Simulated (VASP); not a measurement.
# Ti3In (Pm-3m) in VASP: further runs, part 2 of 2

VASP 6.6.1. The steps go on from the part before.

## (3) Single point, r2SCAN

POSCAR reads:

```
Ti3In
1.0
    4.1536275558      0.0000000000      0.0000000000
    0.0000000000      4.1536275558      0.0000000000
    0.0000000000      0.0000000000      4.1536275558
Ti In
3 1
Direct
    0.0000000000      0.5000000000      0.5000000000
    0.5000000000      0.0000000000      0.5000000000
    0.5000000000      0.5000000000      0.0000000000
    0.0000000000      0.0000000000      0.0000000000
```

INCAR.step1 reads:

```
SYSTEM = Ti3In
ALGO = Normal
EDIFF = 1E-4
ENCUT = 520
GGA = PE
ISMEAR = 1
LASPH = .True.
LCHARG = .False.
LREAL = .False.
LWAVE = .True.
NBANDS = 32
NELM = 60
PREC = Accurate
SIGMA = 0.15
```

INCAR.step2 reads:

```
SYSTEM = Ti3In
ALGO = Normal
EDIFF = 1E-6
ENCUT = 520
ISIF = 2
ISMEAR = 1
ISTART = 1
LASPH = .True.
LCHARG = .False.
LMIXTAU = .True.
LREAL = .False.
LWAVE = .False.
METAGGA = R2SCAN
NBANDS = 32
NELM = 60
PREC = Accurate
SIGMA = 0.15
```

KPOINTS reads:

```
k-points
0
Gamma
  5 5 5
  0 0 0
```

Potentials or basis: VASP PAW PBE potentials, release 64 (Ti_sv, In_d).

Launch:

```bash
cat potpaw_PBE.64/Ti_sv/POTCAR potpaw_PBE.64/In_d/POTCAR > POTCAR
cp INCAR.step1 INCAR
mpirun -np 1 vasp_std > vasp.out
cp INCAR.step2 INCAR
mpirun -np 1 vasp_std > vasp.out
```

OUTCAR:

```text
SYSTEM = Ti3In
   EDIFF = 1E-6
   ENCUT = 520
   ISIF = 2
   ISMEAR = 1
   ISTART = 1
   LASPH = .True.
   LREAL = .False.
   METAGGA = R2SCAN
   NELM = 60
   PREC = Accurate

 ion  position               nearest neighbor table
   1  0.000  0.500  0.500-   4 2.94   4 2.94   4 2.94   4 2.94
   2  0.500  0.000  0.500-   4 2.94   4 2.94   4 2.94   4 2.94
   3  0.500  0.500  0.000-   4 2.94   4 2.94   4 2.94   4 2.94
   4  0.000  0.000  0.000-   1 2.94   2 2.94   3 2.94   1 2.94   2 2.94   1 2.94   3 2.94   1 2.94
                             2 2.94   3 2.94   2 2.94   3 2.94

  LATTYP: Found a simple cubic cell.
 ALAT       =     4.1536275558

  Lattice vectors:

 A1 = (   4.1536275558,   0.0000000000,   0.0000000000)
 A2 = (   0.0000000000,   4.1536275558,   0.0000000000)
 A3 = (   0.0000000000,   0.0000000000,   4.1536275558)

Analysis of symmetry for initial positions (statically):
=====================================================================
 Subroutine PRICEL returns:
 Original cell was already a primitive cell.

 Routine SETGRP: Setting up the symmetry group for a
 simple cubic supercell.

 Subroutine GETGRP returns: Found 48 space group operations
 (whereof 48 operations were pure point group operations)
 out of a pool of 48 trial point group operations.

The static configuration has the point symmetry O_h .

Analysis of symmetry for dynamics (positions and initial velocities):
=====================================================================
 Subroutine PRICEL returns:
 Original cell was already a primitive cell.

 Routine SETGRP: Setting up the symmetry group for a
 simple cubic supercell.

 Subroutine GETGRP returns: Found 48 space group operations
 (whereof 48 operations were pure point group operations)
 out of a pool of 48 trial point group operations.

The dynamic configuration has the point symmetry O_h .

 Subroutine INISYM returns: Found 48 space group operations
 (whereof 48 operations are pure point group operations),
 and found     1 'primitive' translations

----------------------------------------------------------------------------------------

                                     Primitive cell

  volume of cell :      71.6610

  direct lattice vectors                    reciprocal lattice vectors
     4.153627556  0.000000000  0.000000000     0.240753410  0.000000000  0.000000000
     0.000000000  4.153627556  0.000000000     0.000000000  0.240753410  0.000000000
     0.000000000  0.000000000  4.153627556     0.000000000  0.000000000  0.240753410

  length of vectors
     4.153627556  4.153627556  4.153627556     0.240753410  0.240753410  0.240753410

  position of ions in fractional coordinates (direct lattice)
     0.000000000  0.500000000  0.500000000
     0.500000000  0.000000000  0.500000000
     0.500000000  0.500000000  0.000000000
     0.000000000  0.000000000  0.000000000

  ion indices of the primitive-cell ions
   primitive index   ion index
[... 24 lines left out ...]
     0.000000000  0.000000000  0.000000000

 Subroutine IBZKPT returns following result:
 ===========================================

 Found     10 irreducible k-points:

 Following reciprocal coordinates:
            Coordinates               Weight
  0.000000  0.000000  0.000000      1.000000
  0.200000  0.000000  0.000000      6.000000
  0.400000  0.000000  0.000000      6.000000
  0.200000  0.200000  0.000000     12.000000
  0.400000  0.200000  0.000000     24.000000
  0.400000  0.400000  0.000000     12.000000
  0.200000  0.200000  0.200000      8.000000
  0.400000  0.200000  0.200000     24.000000
  0.400000  0.400000  0.200000     24.000000
  0.400000  0.400000  0.400000      8.000000
   k-points           NKPTS =     10   k-points in BZ     NKDIM =     10   number of bands    NBANDS=     32
   number of dos      NEDOS =    301   number of ions     NIONS =      4
   total plane-waves  NPLWV =  32768
   dimension x,y,z NGX =    32 NGY =   32 NGZ =   32
   dimension x,y,z NGXF=    64 NGYF=   64 NGZF=   64
   ions per type =               3   1
   NGX,Y,Z   is equivalent  to a cutoff of  12.81, 12.81, 12.81 a.u.
   NGXF,Y,Z  is equivalent  to a cutoff of  25.62, 25.62, 25.62 a.u.
 SYSTEM =  Ti3In
   PREC   = accura    normal or accurate (medium, high low for compatibility)
   ISTART =      1    job   : 0-new  1-cont  2-samecut
   ICHARG =      0    charge: 1-file 2-atom 10-const
   ISPIN  =      1    spin polarized calculation?
   LNONCOLLINEAR =      F non collinear calculations
   LSORBIT =      F    spin-orbit coupling
   LASPH  =      T    aspherical Exc in radial PAW
   ENCUT  =  520.0 eV  38.22 Ry    6.18 a.u.   7.72  7.72  7.72*2*pi/ulx,y,z
   NELM   =     60;   NELMIN=  2; NELMDL=  0     # of ELM steps
   EDIFF  = 0.1E-05   stopping-criterion for ELM
   LREAL  =      F    real-space projection
   EDIFFG = 0.1E-04   stopping-criterion for IOM
   NSW    =      0    number of steps for IOM
   IBRION =     -1    ionic relax: 0-MD 1-quasi-New 2-CG
   NFREE  =      0    steps in history (QN), initial steepest desc. (CG)
   ISIF   =      2    stress and relaxation
   ISYM   =      2    0-nonsym 1-usesym 2-fastsym
   POTIM  = 0.5000    time-step for ionic-motion
   TEBEG  =    0.0;   TEEND  =   0.0 temperature during run
   PSTRESS=    0.0 pullay stress
   NELECT =      49.0000    total number of electrons
   NUPDOWN=      -1.0000    fix difference up-down
   EMIN   =  10.00;   EMAX   =-10.00  energy-range for DOS
   EFERMI =   0.00;   METHOD = LEGACY
   ISMEAR =     1;   SIGMA  =   0.15  broadening in eV -4-tet -1-fermi 0-gaus
   EFERMI_NEDOS =   21; number of points for ismear=-14 and -15
   IALGO  =     38    algorithm
   IMIX   =      4    mixing-type and parameters
     AMIX     =   0.40;   BMIX     =  1.00
     AMIX_MAG =   1.60;   BMIX_MAG =  1.00
  volume/ion in A,a.u.               =      17.92       120.90
  Fermi-wavevector in a.u.,A,eV,Ry     =   1.442268  2.725491 28.301982  2.080137
  Thomas-Fermi vector in A             =   2.560807
   LORBIT       =      0    0 simple, 1 ext, 2 COOP (PROOUT), +10 PAW based schemes
   METAGGA = R2SCAN    functional components
   LHFCALC =     F    Hartree Fock is set to
   AEXX    =    0.0000 exact exchange contribution
   IVDW    =     0    specifies the selected vdW correction
   LEPSILON=     F    determine dielectric tensor
   LRPA    =     F    only Hartree local field effects (RPA)
 non-spin polarized calculation
 Methfessel and Paxton  Order N= 1 SIGMA  =   0.15
  energy-cutoff  :      520.00
  volume of cell :       71.66
 maximum number of plane-waves:      1947
 NGX is ok and might be reduce to    32
   NGX = 15   NGY = 15   NGZ = 15

 number of electron      48.9999986 magnetization

 Free energy of the ion-electron system (eV)
  ---------------------------------------------------
  ext. energy  EPLUGINS =         0.00000000
  ---------------------------------------------------
  free energy    TOTEN  =       -62.12202022 eV

  energy without entropy =      -62.12725543  energy(sigma->0) =      -62.12376529

 E-fermi :   9.0283     XC(G=0): -12.5183

 val. band max:        9.0166465502   @ k =   0.4000   0.4000   0.4000
 cond. band min:       9.0897878681   @ k =   0.4000   0.2000   0.2000
 fundamental gap:      0.0731413179
 Fermi energy:         9.0283497356

 k-point     1 :       0.0000    0.0000    0.0000
  band No.  band energies     occupation
      1     -50.1794      2.00000
      2     -50.0657      2.00000
      3     -50.0657      2.00000
      4     -25.5560      2.00000
      5     -25.5560      2.00000
      6     -25.5560      2.00000
[... 339 lines left out ...]
     31      11.2585     -0.00000
     32      11.2880     -0.00000

------------------------ aborting loop because EDIFF is reached ----------------------------------------

  FORCE on cell =-STRESS in cart. coord.  units (eV):
  Direction    XX          YY          ZZ          XY          YZ          ZX
  --------------------------------------------------------------------------------------
  -------------------------------------------------------------------------------------
  Total        0.1413796      0.1413796      0.1413796      0.0000000      0.0000000     -0.0000000
  in kB        3.1609284      3.1609284      3.1609284      0.0000000      0.0000000     -0.0000000
  external PRESSURE =       3.1609284 kB  Pullay stress =       0.0000000 kB

 VOLUME and BASIS-vectors are now :
 -----------------------------------------------------------------------------
  energy-cutoff  :      520.00
  volume of cell :       71.66
      direct lattice vectors                 reciprocal lattice vectors
     4.153627556  0.000000000  0.000000000     0.240753410  0.000000000  0.000000000
     0.000000000  4.153627556  0.000000000     0.000000000  0.240753410  0.000000000
     0.000000000  0.000000000  4.153627556     0.000000000  0.000000000  0.240753410

 POSITION                                       TOTAL-FORCE (eV/Angst)
 -----------------------------------------------------------------------------------
      0.00000      2.07681      2.07681         0.000000      0.000000      0.000000
      2.07681      0.00000      2.07681         0.000000      0.000000      0.000000
      2.07681      2.07681      0.00000         0.000000      0.000000      0.000000
      0.00000      0.00000      0.00000         0.000000      0.000000      0.000000
 -----------------------------------------------------------------------------------
    total drift:                                0.000000     -0.000000     -0.000000

  FREE ENERGIE OF THE ION-ELECTRON SYSTEM (eV)
  ---------------------------------------------------
  free  energy   TOTEN  =       -62.1220202238 eV

  energy  without entropy=      -62.1272554277  energy(sigma->0) =      -62.12376529
```

It took 59 s on 1 thread of AMD EPYC 9R45 (Zen 5), shared host; peak memory 0.16 GiB.

Results:

* Free energy: -62.1220 eV
* Pressure: 0.3 GPa
* Band gap on the k mesh: none (metal or under the smearing width)

Levels at points of the mesh, in eV from the Fermi level:
```tsv
k point	band 21	band 22	band 23	band 24	band 25	band 26	band 27	band 28
(0.00, 0.00, 0.00)	-1.42	-1.05	-1.05	-1.05	0.60	0.60	0.60	1.80
```

Caveat: the PAW data sets were made with another functional, which shifts forces and pressure a little.

## (4) Relaxation of cell and atoms, r2SCAN

POSCAR reads:

```
Ti3In
1.0
    4.1562282600      0.0000000000      0.0000000000
    0.0000000000      4.1562282600      0.0000000000
    0.0000000000      0.0000000000      4.1562282600
Ti In
3 1
Direct
    0.0000000000      0.5000000000      0.5000000000
    0.5000000000      0.0000000000      0.5000000000
    0.5000000000      0.5000000000      0.0000000000
    0.0000000000      0.0000000000      0.0000000000
```

INCAR.step1 reads:

```
SYSTEM = Ti3In
PREC = Accurate
ENCUT = 600
ISMEAR = 1
SIGMA = 0.15
LREAL = .False.
LASPH = .True.
NELM = 80
GGA = PE
ALGO = Normal
EDIFF = 1E-4
LWAVE = .True.
LCHARG = .False.
```

INCAR.step2 reads:

```
SYSTEM = Ti3In
PREC = Accurate
ENCUT = 600
EDIFF = 1E-6
ISMEAR = 1
SIGMA = 0.15
LREAL = .False.
LASPH = .True.
NELM = 80
ALGO = Normal
ISIF = 3
LWAVE = .False.
LCHARG = .False.
METAGGA = R2SCAN
LMIXTAU = .True.
IBRION = 2
NSW = 100
EDIFFG = -0.01
ISTART = 1
```

KPOINTS reads:

```
regular mesh
0
Gamma
  5 5 5
  0 0 0
```

Launch:

```bash
cat potpaw_PBE.64/Ti_sv/POTCAR potpaw_PBE.64/In_d/POTCAR > POTCAR
cp INCAR.step1 INCAR
mpirun -np 1 vasp_std > vasp.out
cp INCAR.step2 INCAR
mpirun -np 1 vasp_std > vasp.out
```

Wall time 3.4 min (1 thread of AMD EPYC 9R45 (Zen 5), shared host); peak memory 0.21 GiB.

It converged, with:

| Property | Result |
| --- | --- |
| Free energy | -62.1220 eV |
| Relaxed volume | 17.98 Å³/atom |
| Relaxed cell | a = 4.158 Å, b = 4.158 Å, c = 4.158 Å, α = 90.00°, β = 90.00°, γ = 90.00° |
| Space group after relaxing (to 0.05 Å) | Pm-3m (No. 221) |
| Energy gained by relaxing | 0.0 meV/atom |
| Ionic steps | 3 |
| Pressure after relaxing | 0.0 GPa |
| Band gap on the k mesh | none (metal or under the smearing width) |

Final structure:
```yaml
crystal:
  lattice:
    - [4.15847, 0.00000, 0.00000]
    - [0.00000, 4.15847, 0.00000]
    - [0.00000, 0.00000, 4.15847]
  atoms:
    - { symbol: Ti, position: [0.00000, 0.50000, 0.50000] }
    - { symbol: Ti, position: [0.50000, 0.00000, 0.50000] }
    - { symbol: Ti, position: [0.50000, 0.50000, 0.00000] }
    - { symbol: In, position: [0.00000, 0.00000, 0.00000] }
```

Levels at points of the mesh, in eV from the Fermi level:
| k point | band 22 | band 23 | band 24 | band 25 | band 26 | band 27 |
| --- | --- | --- | --- | --- | --- | --- |
| (0.00, 0.00, 0.00) | -1.04 | -1.04 | -1.04 | 0.59 | 0.59 | 0.59 |

Caveat: the PAW data sets were made with another functional, which shifts forces and pressure a little.
